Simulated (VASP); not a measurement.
Set up this calculation in VASP 6.6.1, as the native input.

```yaml
Task: single point
Functional: PBE
Potentials_or_basis: VASP PAW PBE potentials, release 64 (Cu, Mg, Na_pv, O)
Cutoff: 520 eV
k_mesh: 6 × 9 × 5
Occupations: fermi-dirac, width 0.05 eV
Spin: no spin polarisation
Further_INCAR_settings: ALGO = Normal; EDIFF = 1e-07; NBANDS = 34
```

The structure of NaMgCu2O3 lies in POSCAR:

```
NaMgCu2O3
1.0
    5.3350994985      0.0000000000      0.0000000000
    0.0000000000      2.9983024700      0.0000000000
   -2.3669655579      0.0000000000      5.2517378773
Cu Mg Na O
2 1 1 3
Direct
    0.4062510200      0.0000000000      0.8018615200
    0.6674834800      0.0000000000      0.3035236700
    0.1046227900      0.5000000000      0.2673564900
    0.9185571900      0.5000000000      0.7644849200
    0.7766030600      0.0000000000      0.0060977800
    0.0610523300      0.0000000000      0.5127087400
    0.2945971500      0.0000000000      0.1445629000
```

The cell comes from a database or a generator and needn't be the stable form of this composition.

These files were run (other wordings do the same):

INCAR

```
SYSTEM = NaMgCu2O3
PREC = Accurate ; ENCUT = 520
EDIFF = 1E-7 ; ISMEAR = -1
SIGMA = 0.05 ; LREAL = .False.
LASPH = .True. ; NELM = 100
ALGO = Normal ; ISIF = 2
LWAVE = .False. ; LCHARG = .False.
GGA = PE ; NBANDS = 34
```

KPOINTS

```
regular mesh
0
Gamma
  6 9 5
  0 0 0
```

Potentials or basis: VASP PAW PBE potentials, release 64 (Cu, Mg, Na_pv, O).

Command:

```bash
$ cat potpaw_PBE.64/Cu/POTCAR potpaw_PBE.64/Mg/POTCAR potpaw_PBE.64/Na_pv/POTCAR potpaw_PBE.64/O/POTCAR > POTCAR
$ mpirun -np 1 vasp_std > vasp.out
```

Results of the run:

```yaml
Pressure: 0.7 GPa
Largest_force: 0.193 eV/Å
Band_gap_on_the_k_mesh: none (metal or under the smearing width)
```

Caveat: an odd number of electrons without spin polarisation forces a metal; a magnetic or distorted state may lie lower; the run has no spin polarisation; semilocal functionals often make such compounds metallic where correlation or magnetic order opens a gap, which also shifts bond lengths.

It took 2 min on 1 thread of Intel(R) Xeon(R) 6975P-C (Granite Rapids) (shared host), peak memory 0.35 GiB.
